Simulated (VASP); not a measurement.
NbRh, 2 atoms in the cell. Symmetry: P4/mmm, No. 123, tetragonal system. The conventional cell has a = 2.863 Å, b = 2.863 Å, c = 3.874 Å, α = 90.00°, β = 90.00°, γ = 90.00°. Nb (site symmetry 4/mmm) has 8 Rh at 2.80 Å and 4 Nb at 2.86 Å as nearest neighbours. Rh (site symmetry 4/mmm) is surrounded by 8 Nb at 2.80 Å and 4 Rh at 2.86 Å.  The cell isn't the ideal one: bulk in the cell of the (0 0 1) plane.

- Program: VASP 6.6.1
- Task: single point
- Functional: PBE
- Potentials or basis: VASP PAW PBE potentials, release 64 (Nb_sv, Rh_pv)
- Cutoff: 520 eV
- k mesh: 12 × 12 × 9
- Occupations: gaussian, width 0.1 eV
- Spin: no spin polarisation
- Dipole correction: no
- Further INCAR settings: ALGO = Normal; EDIFF = 1e-07; NBANDS = 21

Potentials or basis: VASP PAW PBE potentials, release 64 (Nb_sv, Rh_pv).

The run is started by

```console
$ cat potpaw_PBE.64/Nb_sv/POTCAR potpaw_PBE.64/Rh_pv/POTCAR > POTCAR
$ mpirun -np 1 vasp_std > vasp.out
```

Hardware: 1 thread of Intel(R) Xeon(R) 6975P-C (Granite Rapids) (shared host).

**Question.** Estimate the wall time of this run.

**Answer.** Run time: 28 s on 1 thread of Intel(R) Xeon(R) 6975P-C (Granite Rapids) (shared host), peak memory 0.21 GiB. Counts: scf iterations 15, k points 140.
